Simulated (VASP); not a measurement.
# YTe (Fm-3m) in VASP: single point with PBEsol

Aim: the single point of YTe with PBEsol.

Program: VASP 6.6.1. These are calculated values, not measurements. Logs are shortened: lines on timing, memory, paths and dates and some standing lists are left out, and cuts for length are marked.

## 1. The cell of the first run

It takes space group Fm-3m (No. 225, cubic). Conventional cell: a = 6.080 Å, b = 6.080 Å, c = 6.080 Å, α = 90.00°, β = 90.00°, γ = 90.00°. Y (site symmetry m-3m) has 6 Te at 3.04 Å within 4.0 Å. Te (site symmetry m-3m) has 6 Y at 3.04 Å within 4.0 Å.

## 2. Single point, PBEsol

INCAR reads:

```
SYSTEM = YTe
ALGO = Normal
EDIFF = 1E-6
ENCUT = 520
GGA = PS
ISIF = 2
ISMEAR = 0
LASPH = .TRUE.
LCHARG = .TRUE.
LELF = .TRUE.
LREAL = .FALSE.
LVHAR = .TRUE.
LWAVE = .FALSE.
NBANDS = 16
NELM = 80
PREC = Accurate
SIGMA = 0.1
```

KPOINTS reads:

```
k-points
0
G
  8 8 8
  0 0 0
```

POSCAR reads:

```
YTe
1.0
    0.0000000000      3.0400000000      3.0400000000
    3.0400000000      0.0000000000      3.0400000000
    3.0400000000      3.0400000000      0.0000000000
Y Te
1 1
Direct
    0.5000000000      0.5000000000      0.5000000000
    0.0000000000      0.0000000000      0.0000000000
```

Potentials or basis: VASP PAW PBE potentials, release 64 (Y_sv, Te).

On the command line:

```
cat potpaw_PBE.64/Y_sv/POTCAR potpaw_PBE.64/Te/POTCAR > POTCAR
mpirun -np 1 vasp_std > vasp.out
```

OUTCAR:

```text
SYSTEM = YTe
   EDIFF = 1E-6
   ENCUT = 520
   GGA = PS
   ISIF = 2
   ISMEAR = 0
   LASPH = .TRUE.
   LREAL = .FALSE.
   NELM = 80
   PREC = Accurate

 ion  position               nearest neighbor table
   1  0.500  0.500  0.500-   2 3.04   2 3.04   2 3.04   2 3.04   2 3.04   2 3.04
   2  0.000  0.000  0.000-   1 3.04   1 3.04   1 3.04   1 3.04   1 3.04   1 3.04

  LATTYP: Found a face centered cubic cell.
 ALAT       =     6.0800000000

  Lattice vectors:

 A1 = (   0.0000000000,   3.0400000000,   3.0400000000)
 A2 = (   3.0400000000,   0.0000000000,   3.0400000000)
 A3 = (   3.0400000000,   3.0400000000,   0.0000000000)

Analysis of symmetry for initial positions (statically):
=====================================================================
 Subroutine PRICEL returns:
 Original cell was already a primitive cell.

 Routine SETGRP: Setting up the symmetry group for a
 face centered cubic supercell.

 Subroutine GETGRP returns: Found 48 space group operations
 (whereof 48 operations were pure point group operations)
 out of a pool of 48 trial point group operations.

The static configuration has the point symmetry O_h .

Analysis of symmetry for dynamics (positions and initial velocities):
=====================================================================
 Subroutine PRICEL returns:
 Original cell was already a primitive cell.

 Routine SETGRP: Setting up the symmetry group for a
 face centered cubic supercell.

 Subroutine GETGRP returns: Found 48 space group operations
 (whereof 48 operations were pure point group operations)
 out of a pool of 48 trial point group operations.

The dynamic configuration has the point symmetry O_h .

 Subroutine INISYM returns: Found 48 space group operations
 (whereof 48 operations are pure point group operations),
 and found     1 'primitive' translations

----------------------------------------------------------------------------------------

                                     Primitive cell

  volume of cell :      56.1889

  direct lattice vectors                    reciprocal lattice vectors
     0.000000000  3.040000000  3.040000000    -0.164473684  0.164473684  0.164473684
     3.040000000  0.000000000  3.040000000     0.164473684 -0.164473684  0.164473684
     3.040000000  3.040000000  0.000000000     0.164473684  0.164473684 -0.164473684

  length of vectors
     4.299209230  4.299209230  4.299209230     0.284876778  0.284876778  0.284876778

[... 79 lines left out ...]
   NELM   =     80;   NELMIN=  2; NELMDL= -5     # of ELM steps
   EDIFF  = 0.1E-05   stopping-criterion for ELM
   LREAL  =      F    real-space projection
   EDIFFG = 0.1E-04   stopping-criterion for IOM
   NSW    =      0    number of steps for IOM
   IBRION =     -1    ionic relax: 0-MD 1-quasi-New 2-CG
   NFREE  =      0    steps in history (QN), initial steepest desc. (CG)
   ISIF   =      2    stress and relaxation
   ISYM   =      2    0-nonsym 1-usesym 2-fastsym
   POTIM  = 0.5000    time-step for ionic-motion
   TEBEG  =    0.0;   TEEND  =   0.0 temperature during run
   PSTRESS=    0.0 pullay stress
   NELECT =      17.0000    total number of electrons
   NUPDOWN=      -1.0000    fix difference up-down
   EMIN   =  10.00;   EMAX   =-10.00  energy-range for DOS
   EFERMI =   0.00;   METHOD = LEGACY
   ISMEAR =     0;   SIGMA  =   0.10  broadening in eV -4-tet -1-fermi 0-gaus
   EFERMI_NEDOS =   21; number of points for ismear=-14 and -15
   IALGO  =     38    algorithm
   IMIX   =      4    mixing-type and parameters
     AMIX     =   0.40;   BMIX     =  1.00
     AMIX_MAG =   1.60;   BMIX_MAG =  1.00
  volume/ion in A,a.u.               =      28.09       189.59
  Fermi-wavevector in a.u.,A,eV,Ry     =   1.099025  2.076856 16.433877  1.207856
  Thomas-Fermi vector in A             =   2.235412
   LORBIT       =      0    0 simple, 1 ext, 2 COOP (PROOUT), +10 PAW based schemes
   GGA     = PS    functional components
   LHFCALC =     F    Hartree Fock is set to
   AEXX    =    0.0000 exact exchange contribution
   IVDW    =     0    specifies the selected vdW correction
   LEPSILON=     F    determine dielectric tensor
   LRPA    =     F    only Hartree local field effects (RPA)
 non-spin polarized calculation
 Gauss-broadening in eV      SIGMA  =   0.10
  energy-cutoff  :      520.00
  volume of cell :       56.19
 maximum number of plane-waves:      1540
   NGX = 15   NGY = 15   NGZ = 15

 number of electron      17.0000001 magnetization

 Free energy of the ion-electron system (eV)
  ---------------------------------------------------
  ext. energy  EPLUGINS =         0.00000000
  ---------------------------------------------------
  free energy    TOTEN  =       -13.08798232 eV

  energy without entropy =      -13.07724557  energy(sigma->0) =      -13.08261394

 E-fermi :   6.9271     XC(G=0): -10.0738

 val. band max:        6.9066041551   @ k =   0.1250   0.0000   0.0000
 cond. band min:       6.9979486424   @ k =  -0.1250   0.1250   0.0000
 fundamental gap:      0.0913444873
 Fermi energy:         6.9271440352

 k-point     1 :       0.0000    0.0000    0.0000
  band No.  band energies     occupation
      1     -36.7142      2.00000
      2     -16.7341      2.00000
      3     -16.7341      2.00000
      4     -16.7341      2.00000
      5      -6.3457      2.00000
      6       4.7679      2.00000
[... 433 lines left out ...]
      3     -16.7763      2.00000
      4     -16.7534      2.00000
      5      -5.2453      2.00000
      6       1.1151      2.00000
[... 8 lines left out ...]
     15      13.4131      0.00000
     16      13.6826      0.00000

 [... further k-points ...]

------------------------ aborting loop because EDIFF is reached ----------------------------------------

  FORCE on cell =-STRESS in cart. coord.  units (eV):
  Direction    XX          YY          ZZ          XY          YZ          ZX
  --------------------------------------------------------------------------------------
  -------------------------------------------------------------------------------------
  Total        0.0526001      0.0526001      0.0526001      0.0000000      0.0000000      0.0000000
  in kB        1.4998439      1.4998439      1.4998439      0.0000000      0.0000000      0.0000000
  external PRESSURE =       1.4998439 kB  Pullay stress =       0.0000000 kB

 VOLUME and BASIS-vectors are now :
 -----------------------------------------------------------------------------
  energy-cutoff  :      520.00
  volume of cell :       56.19
      direct lattice vectors                 reciprocal lattice vectors
     0.000000000  3.040000000  3.040000000    -0.164473684  0.164473684  0.164473684
     3.040000000  0.000000000  3.040000000     0.164473684 -0.164473684  0.164473684
     3.040000000  3.040000000  0.000000000     0.164473684  0.164473684 -0.164473684

 POSITION                                       TOTAL-FORCE (eV/Angst)
 -----------------------------------------------------------------------------------
      3.04000      3.04000      3.04000         0.000000      0.000000      0.000000
      0.00000      0.00000      0.00000        -0.000000     -0.000000     -0.000000
 -----------------------------------------------------------------------------------
    total drift:                                0.000000     -0.000000      0.000000

  FREE ENERGIE OF THE ION-ELECTRON SYSTEM (eV)
  ---------------------------------------------------
  free  energy   TOTEN  =       -13.0879823185 eV

  energy  without entropy=      -13.0772455704  energy(sigma->0) =      -13.08261394
```

OSZICAR:

```text
N       E                     dE             d eps       ncg     rms          rms(c)
DAV:   1     0.578446179085E+02    0.57845E+02   -0.73396E+03   928   0.911E+02
DAV:   2    -0.965795759946E+01   -0.67503E+02   -0.64340E+02  1232   0.205E+02
DAV:   3    -0.135085484620E+02   -0.38506E+01   -0.38174E+01  1560   0.344E+01
DAV:   4    -0.135924081017E+02   -0.83860E-01   -0.83847E-01  1104   0.477E+00
DAV:   5    -0.135938732221E+02   -0.14651E-02   -0.14651E-02  1336   0.588E-01    0.234E+01
DAV:   6    -0.131518846874E+02    0.44199E+00   -0.57489E-01  1088   0.429E+00    0.166E+01
DAV:   7    -0.131084523107E+02    0.43432E-01   -0.44770E-01  1264   0.376E+00    0.295E+00
DAV:   8    -0.130885276408E+02    0.19925E-01   -0.11814E-01  1016   0.207E+00    0.334E-01
DAV:   9    -0.130882107682E+02    0.31687E-03   -0.55640E-03  1144   0.498E-01    0.243E-01
DAV:  10    -0.130879883876E+02    0.22238E-03   -0.64265E-04  1176   0.145E-01    0.178E-01
DAV:  11    -0.130879814932E+02    0.68944E-05   -0.82383E-05  1048   0.695E-02    0.537E-02
DAV:  12    -0.130879823185E+02   -0.82529E-06   -0.59657E-06  1296   0.156E-02
   1 F= -.13087982E+02 E0= -.13082614E+02  d E =-.107367E-01
```

Wall time 19 s (1 thread of Intel Xeon Platinum 8488C (Sapphire Rapids), shared host); peak memory 0.19 GiB.

What came out:

- Free energy: -13.0880 eV
- Pressure: 0.1 GPa

Levels at points of the mesh, in eV from the Fermi level:
| k point | band 5 | band 6 | band 7 | band 8 | band 9 | band 10 | band 11 | band 12 | band 13 | band 14 |
| --- | --- | --- | --- | --- | --- | --- | --- | --- | --- | --- |
| (0.00, 0.00, 0.00) | -13.27 | -2.16 | -2.16 | -2.16 | -0.27 | -0.27 | -0.27 | 0.36 | 0.36 | 1.51 |
| (0.50, 0.00, 0.00) | -12.10 | -6.38 | -4.16 | -4.16 | 1.58 | 1.81 | 1.81 | 1.96 | 4.59 | 4.59 |
| (0.50, 0.50, 0.00) | -12.43 | -5.13 | -3.31 | -3.31 | -1.95 | 1.29 | 1.50 | 2.60 | 2.60 | 3.36 |

Caveat: the PAW data sets were made with another functional, which shifts forces and pressure a little; spin-orbit coupling is left out, which moves the levels of the heavy elements.
